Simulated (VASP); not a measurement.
# TcPt3 (I4/mmm) in VASP: notebook

TcPt3 is run at these levels: PBEsol; tasks: single point.

Everything below comes from runs of VASP 6.6.1. Logs are shortened: lines on timing, memory, paths and dates and some standing lists are left out, and cuts for length are marked.

## Step 1: The cell of the first run

It takes space group I4/mmm (No. 139, tetragonal). The conventional cell has a = 3.878 Å, b = 3.878 Å, c = 7.937 Å, α = 90.00°, β = 90.00°, γ = 90.00°. Tc (site symmetry 4/mmm) has 12 Pt at 2.74 to 2.77 Å within 3.6 Å. Pt (site symmetry -4m2) has 8 Pt at 2.74 to 2.77 Å and 4 Tc at 2.77 Å within 3.6 Å. Within 3.6 Å of Pt (site symmetry 4/mmm) lie 4 Tc at 2.74 Å and 8 Pt at 2.77 Å.

## Step 2: Single point, PBEsol

Contents of INCAR:

```
ALGO = Normal ; EDIFF = 1E-6
ENCUT = 520 ; GGA = PS
ISIF = 2 ; ISMEAR = 1
LASPH = T ; LCHARG = F
LREAL = F ; LWAVE = F
NBANDS = 30 ; NELM = 80
PREC = Accurate ; SIGMA = 0.1
```

Contents of KPOINTS:

```
k-points
0
Gamma
  9 9 9
```

Contents of POSCAR:

```
TcPt3
1.0
    4.8233900000      0.0000000000      0.0000000000
    1.7061652186      4.5115508796      0.0000000000
   -3.2647779137     -2.2557756501      2.7418593112
Tc Pt
1 3
Direct
    0.0000000000      0.0000000000      0.0000000000
    0.7500000000      0.2500000000      0.5000000000
    0.2500000000      0.7500000000      0.5000000000
    0.5000000000      0.5000000000      0.0000000000
```

Potentials or basis: VASP PAW PBE potentials, release 64 (Tc_pv, Pt).

Launch:

```console
$ cat potpaw_PBE.64/Tc_pv/POTCAR potpaw_PBE.64/Pt/POTCAR > POTCAR
$ mpirun -np 1 vasp_std > vasp.out
```

OUTCAR:

```text
EDIFF = 1E-6
   ENCUT = 520
   GGA = PS
   ISIF = 2
   ISMEAR = 1
   LASPH = T
   LREAL = F
   NELM = 80
   PREC = Accurate

 ion  position               nearest neighbor table
   1  0.000  0.000  0.000-   4 2.74   4 2.74   4 2.74   4 2.74   3 2.77   2 2.77   2 2.77   3 2.77
                             3 2.77   2 2.77   3 2.77   2 2.77
   2  0.750  0.250  0.500-   3 2.74   3 2.74   3 2.74   3 2.74   1 2.77   4 2.77   4 2.77   1 2.77
                             1 2.77   4 2.77   4 2.77   1 2.77
   3  0.250  0.750  0.500-   2 2.74   2 2.74   2 2.74   2 2.74   4 2.77   1 2.77   1 2.77   4 2.77
                             4 2.77   1 2.77   4 2.77   1 2.77
   4  0.500  0.500  0.000-   1 2.74   1 2.74   1 2.74   1 2.74   2 2.77   3 2.77   3 2.77   2 2.77
                             2 2.77   3 2.77   3 2.77   2 2.77

  LATTYP: Found a body centered tetragonal cell.
 ALAT       =     3.8775750027
 C/A-ratio  =     2.0467876113

  Lattice vectors:

 A1 = (   4.8233900000,   0.0000000000,   0.0000000000)
 A2 = (   1.7061652186,   4.5115508796,   0.0000000000)
 A3 = (  -3.2647779137,  -2.2557756501,   2.7418593112)

Analysis of symmetry for initial positions (statically):
=====================================================================
 Subroutine PRICEL returns:
 Original cell was already a primitive cell.

 Routine SETGRP: Setting up the symmetry group for a
 body centered tetragonal supercell.

 Subroutine GETGRP returns: Found 16 space group operations
 (whereof 16 operations were pure point group operations)
 out of a pool of 16 trial point group operations.

The static configuration has the point symmetry D_4h.

Analysis of symmetry for dynamics (positions and initial velocities):
=====================================================================
 Subroutine PRICEL returns:
 Original cell was already a primitive cell.

 Routine SETGRP: Setting up the symmetry group for a
 body centered tetragonal supercell.

 Subroutine GETGRP returns: Found 16 space group operations
 (whereof 16 operations were pure point group operations)
 out of a pool of 16 trial point group operations.

The dynamic configuration has the point symmetry D_4h.

 Subroutine INISYM returns: Found 16 space group operations
 (whereof 16 operations are pure point group operations),
 and found     1 'primitive' translations

----------------------------------------------------------------------------------------

                                     Primitive cell

  volume of cell :      59.6655

  direct lattice vectors                    reciprocal lattice vectors
     4.823390000  0.000000000  0.000000000     0.207323065 -0.078404835  0.182358024
     1.706165219  4.511550880  0.000000000     0.000000000  0.221653269  0.182358024
    -3.264777914 -2.255775650  2.741859311     0.000000000  0.000000000  0.364716014

  length of vectors
     4.823390000  4.823390000  4.823390000     0.287027212  0.287027212  0.364716014

  position of ions in fractional coordinates (direct lattice)
     0.000000000  0.000000000  0.000000000
     0.750000000  0.250000000  0.500000000
     0.250000000  0.750000000  0.500000000
     0.500000000  0.500000000  0.000000000

  ion indices of the primitive-cell ions
   primitive index   ion index
                 1           1
                 2           2
                 3           3
                 4           4

----------------------------------------------------------------------------------------

 KPOINTS: k-points

Automatic generation of k-mesh.
 Grid dimensions read from file:
 generate k-points for:    9    9    9

 Generating k-lattice:

  Cartesian coordinates                     Fractional coordinates (reciprocal lattice)
     0.023035896 -0.008711648  0.020262003     0.111111111 -0.000000000 -0.000000000
     0.000000000  0.024628141  0.020262003     0.000000000  0.111111111  0.000000000
     0.000000000  0.000000000  0.040524002     0.000000000  0.000000000  0.111111111

  Length of vectors
     0.031891912  0.031891912  0.040524002

  Shift w.r.t. Gamma in fractional coordinates (k-lattice)
     0.000000000  0.000000000  0.000000000

 Subroutine IBZKPT returns following result:
 ===========================================

 Found     75 irreducible k-points:

 Following reciprocal coordinates:
            Coordinates               Weight
  0.000000  0.000000  0.000000      1.000000
  0.111111 -0.000000  0.000000      8.000000
  0.222222 -0.000000  0.000000      8.000000
  0.333333 -0.000000  0.000000      8.000000
  0.444444 -0.000000  0.000000      8.000000
  0.111111  0.111111  0.000000      8.000000
[... 16 lines left out ...]
 -0.333333  0.333333 -0.000000      4.000000
  0.444444  0.444444  0.000000      8.000000
 [... further k-points ...]
   k-points           NKPTS =     75   k-points in BZ     NKDIM =     75   number of bands    NBANDS=     30
   number of dos      NEDOS =    301   number of ions     NIONS =      4
   total plane-waves  NPLWV =  46656
   dimension x,y,z NGX =    36 NGY =   36 NGZ =   36
   dimension x,y,z NGXF=    72 NGYF=   72 NGZF=   72
   ions per type =               1   3
   NGX,Y,Z   is equivalent  to a cutoff of  12.41, 12.41, 12.41 a.u.
   NGXF,Y,Z  is equivalent  to a cutoff of  24.82, 24.82, 24.82 a.u.
 SYSTEM =  unknown system
   PREC   = accura    normal or accurate (medium, high low for compatibility)
   ISTART =      0    job   : 0-new  1-cont  2-samecut
   ICHARG =      2    charge: 1-file 2-atom 10-const
   ISPIN  =      1    spin polarized calculation?
   LNONCOLLINEAR =      F non collinear calculations
   LSORBIT =      F    spin-orbit coupling
   LASPH  =      T    aspherical Exc in radial PAW
   ENCUT  =  520.0 eV  38.22 Ry    6.18 a.u.   8.97  8.97  8.97*2*pi/ulx,y,z
   NELM   =     80;   NELMIN=  2; NELMDL= -5     # of ELM steps
   EDIFF  = 0.1E-05   stopping-criterion for ELM
   LREAL  =      F    real-space projection
   EDIFFG = 0.1E-04   stopping-criterion for IOM
   NSW    =      0    number of steps for IOM
   IBRION =     -1    ionic relax: 0-MD 1-quasi-New 2-CG
   NFREE  =      0    steps in history (QN), initial steepest desc. (CG)
   ISIF   =      2    stress and relaxation
   ISYM   =      2    0-nonsym 1-usesym 2-fastsym
   POTIM  = 0.5000    time-step for ionic-motion
   TEBEG  =    0.0;   TEEND  =   0.0 temperature during run
   PSTRESS=    0.0 pullay stress
   NELECT =      43.0000    total number of electrons
   NUPDOWN=      -1.0000    fix difference up-down
   EMIN   =  10.00;   EMAX   =-10.00  energy-range for DOS
   EFERMI =   0.00;   METHOD = LEGACY
   ISMEAR =     1;   SIGMA  =   0.10  broadening in eV -4-tet -1-fermi 0-gaus
   EFERMI_NEDOS =   21; number of points for ismear=-14 and -15
   IALGO  =     38    algorithm
   IMIX   =      4    mixing-type and parameters
     AMIX     =   0.40;   BMIX     =  1.00
     AMIX_MAG =   1.60;   BMIX_MAG =  1.00
  volume/ion in A,a.u.               =      14.92       100.66
  Fermi-wavevector in a.u.,A,eV,Ry     =   1.467765  2.773674 29.311493  2.154334
  Thomas-Fermi vector in A             =   2.583343
   LORBIT       =      0    0 simple, 1 ext, 2 COOP (PROOUT), +10 PAW based schemes
   GGA     = PS    functional components
   LHFCALC =     F    Hartree Fock is set to
   AEXX    =    0.0000 exact exchange contribution
   IVDW    =     0    specifies the selected vdW correction
   LEPSILON=     F    determine dielectric tensor
   LRPA    =     F    only Hartree local field effects (RPA)
 non-spin polarized calculation
 Methfessel and Paxton  Order N= 1 SIGMA  =   0.10
  energy-cutoff  :      520.00
  volume of cell :       59.67
 maximum number of plane-waves:      1622
   NGX = 17   NGY = 17   NGZ = 17

 number of electron      42.9999996 magnetization

 Free energy of the ion-electron system (eV)
  ---------------------------------------------------
  ext. energy  EPLUGINS =         0.00000000
  ---------------------------------------------------
  free energy    TOTEN  =       -32.61823330 eV

  energy without entropy =      -32.61416957  energy(sigma->0) =      -32.61687872

 E-fermi :  11.7386     XC(G=0): -13.7012

 val. band max:       11.7291913490   @ k =  -0.1111   0.1111   0.1111
 cond. band min:      11.7506789330   @ k =  -0.1111  -0.2222   0.1111
 fundamental gap:      0.0214875841
 Fermi energy:        11.7386403128

 k-point     1 :       0.0000    0.0000    0.0000
  band No.  band energies     occupation
      1     -27.6165      2.00000
      2     -27.5459      2.00000
      3     -27.5459      2.00000
      4       1.6844      2.00000
      5       4.5669      2.00000
      6       4.9906      2.00000
[... 22 lines left out ...]
     29      20.0166      0.00000
     30      20.3815      0.00000

 k-point     2 :       0.1111   -0.0000    0.0000
  band No.  band energies     occupation
      1     -27.6167      2.00000
      2     -27.5482      2.00000
      3     -27.5463      2.00000
      4       1.8937      2.00000
      5       4.7118      2.00000
      6       5.1162      2.00000
[... 22 lines left out ...]
     29      20.5036      0.00000
     30      21.1314      0.00000

 k-point     3 :       0.2222   -0.0000    0.0000
  band No.  band energies     occupation
      1     -27.6173      2.00000
      2     -27.5538      2.00000
      3     -27.5473      2.00000
      4       2.4935      2.00000
      5       5.1241      2.00000
      6       5.4828      2.00000
[... 22 lines left out ...]
     29      20.8140      0.00000
     30      21.4813      0.00000

 k-point     4 :       0.3333   -0.0000    0.0000
  band No.  band energies     occupation
      1     -27.6180      2.00000
      2     -27.5602      2.00000
      3     -27.5483      2.00000
      4       3.3913      2.00000
      5       5.7086      2.00000
      6       5.8034      2.00000
[... 616 lines left out ...]
     29      19.3228      0.00000
     30      20.9422      0.00000

 k-point    23 :      -0.3333    0.3333   -0.0000
  band No.  band energies     occupation
      1     -27.6169      2.00000
      2     -27.5608      2.00000
      3     -27.5534      2.00000
      4       4.1577      2.00000
      5       4.9707      2.00000
      6       5.1922      2.00000
[... 22 lines left out ...]
     29      19.0896      0.00000
     30      20.6562      0.00000

 k-point    24 :       0.4444    0.4444    0.0000
  band No.  band energies     occupation
      1     -27.6171      2.00000
      2     -27.5598      2.00000
      3     -27.5562      2.00000
      4       4.2979      2.00000
      5       4.5643      2.00000
      6       5.6215      2.00000
[... 22 lines left out ...]
     29      19.3405      0.00000
     30      21.8941      0.00000

 [... further k-points ...]

------------------------ aborting loop because EDIFF is reached ----------------------------------------

  FORCE on cell =-STRESS in cart. coord.  units (eV):
  Direction    XX          YY          ZZ          XY          YZ          ZX
  --------------------------------------------------------------------------------------
  -------------------------------------------------------------------------------------
  Total       -2.2276681     -2.1732200     -2.1234798     -0.0719876      0.0000002      0.0000002
  in kB      -59.8187962    -58.3567194    -57.0210639     -1.9330583      0.0000044      0.0000063
  external PRESSURE =     -58.3988599 kB  Pullay stress =       0.0000000 kB

 VOLUME and BASIS-vectors are now :
 -----------------------------------------------------------------------------
  energy-cutoff  :      520.00
  volume of cell :       59.67
      direct lattice vectors                 reciprocal lattice vectors
     4.823390000  0.000000000  0.000000000     0.207323065 -0.078404835  0.182358024
     1.706165219  4.511550880  0.000000000     0.000000000  0.221653269  0.182358024
    -3.264777914 -2.255775650  2.741859311     0.000000000  0.000000000  0.364716014

 POSITION                                       TOTAL-FORCE (eV/Angst)
 -----------------------------------------------------------------------------------
      0.00000      0.00000      0.00000        -0.000000     -0.000000      0.000000
      2.41169     -0.00000      1.37093         0.000000      0.000000     -0.000000
      0.85308      2.25578      1.37093        -0.000000     -0.000000      0.000000
      3.26478      2.25578      0.00000        -0.000000     -0.000000      0.000000
 -----------------------------------------------------------------------------------
    total drift:                                0.000000     -0.000000      0.000000

  FREE ENERGIE OF THE ION-ELECTRON SYSTEM (eV)
  ---------------------------------------------------
  free  energy   TOTEN  =       -32.6182332998 eV

  energy  without entropy=      -32.6141695667  energy(sigma->0) =      -32.61687872
```

Run time: 3.4 min. Hardware: 1 thread of Intel Xeon 8259CL, shared host; peak memory 0.28 GiB.

Results:

```
Free energy            : -32.6182 eV
Pressure               : -5.8 GPa
Band gap on the k mesh : zero (an odd number of electrons rules out a gap without spin polarisation)
```

Stress tensor (GPa, compression positive):
```
-5.98 -0.19  0.00
-0.19 -5.84  0.00
 0.00  0.00 -5.70
```

Caveat: the cell stands under tension; the PAW data sets were made with another functional, which shifts forces and pressure a little; spin-orbit coupling is left out, which moves the levels of the heavy elements.

## Step 3: Single point, PBEsol

Contents of INCAR:

```
SYSTEM = TcPt3
ALGO     = Normal         ! electronic algorithm
EDIFF    = 1E-7           ! SCF threshold, eV
ENCUT    = 520            ! plane-wave cutoff, eV
GGA      = PS             ! functional
ISIF     = 2              ! what is computed and relaxed
ISMEAR   = 1              ! smearing method
LASPH    = .TRUE.         ! aspherical terms in the spheres
LCHARG   = .FALSE.        ! write CHGCAR
LREAL    = .FALSE.        ! projectors in reciprocal space
LWAVE    = .FALSE.        ! write WAVECAR
NBANDS   = 30             ! bands
NELM     = 100            ! most SCF steps
PREC     = Accurate       ! precision mode
SIGMA    = 0.1            ! smearing width, eV
```

Contents of KPOINTS:

```
k-points
0
G
  9 9 9
  0 0 0
```

POSCAR is that of step 2.

Potentials or basis: VASP PAW PBE potentials, release 64 (Tc_pv, Pt).

Launch:

```console
$ cat potpaw_PBE.64/Tc_pv/POTCAR potpaw_PBE.64/Pt/POTCAR > POTCAR
$ mpirun -np 1 vasp_std > vasp.out
```

Run time: 4.2 min. Hardware: 1 thread of Intel Xeon 8259CL, shared host; peak memory 0.28 GiB.

Results (log left out):

| Quantity | Value |
| --- | --- |
| Free energy | -32.6182 eV |
| Pressure | -5.8 GPa |
| Band gap on the k mesh | zero (an odd number of electrons rules out a gap without spin polarisation) |

Stress tensor (GPa, compression positive):
```
-5.97 -0.19  0.00
-0.19 -5.82  0.00
 0.00  0.00 -5.68
```

Levels at points of the mesh, in eV from the Fermi level:
```tsv
k point	band 18	band 19	band 20	band 21	band 22	band 23	band 24	band 25
(0.00, 0.00, 0.00)	-1.42	-0.64	0.29	0.71	1.02	1.02	1.59	1.90
```

Caveat: the cell stands under tension; the PAW data sets were made with another functional, which shifts forces and pressure a little; spin-orbit coupling is left out, which moves the levels of the heavy elements.

The gap in the log of VASP goes by the Fermi energy; the results here count the filled bands.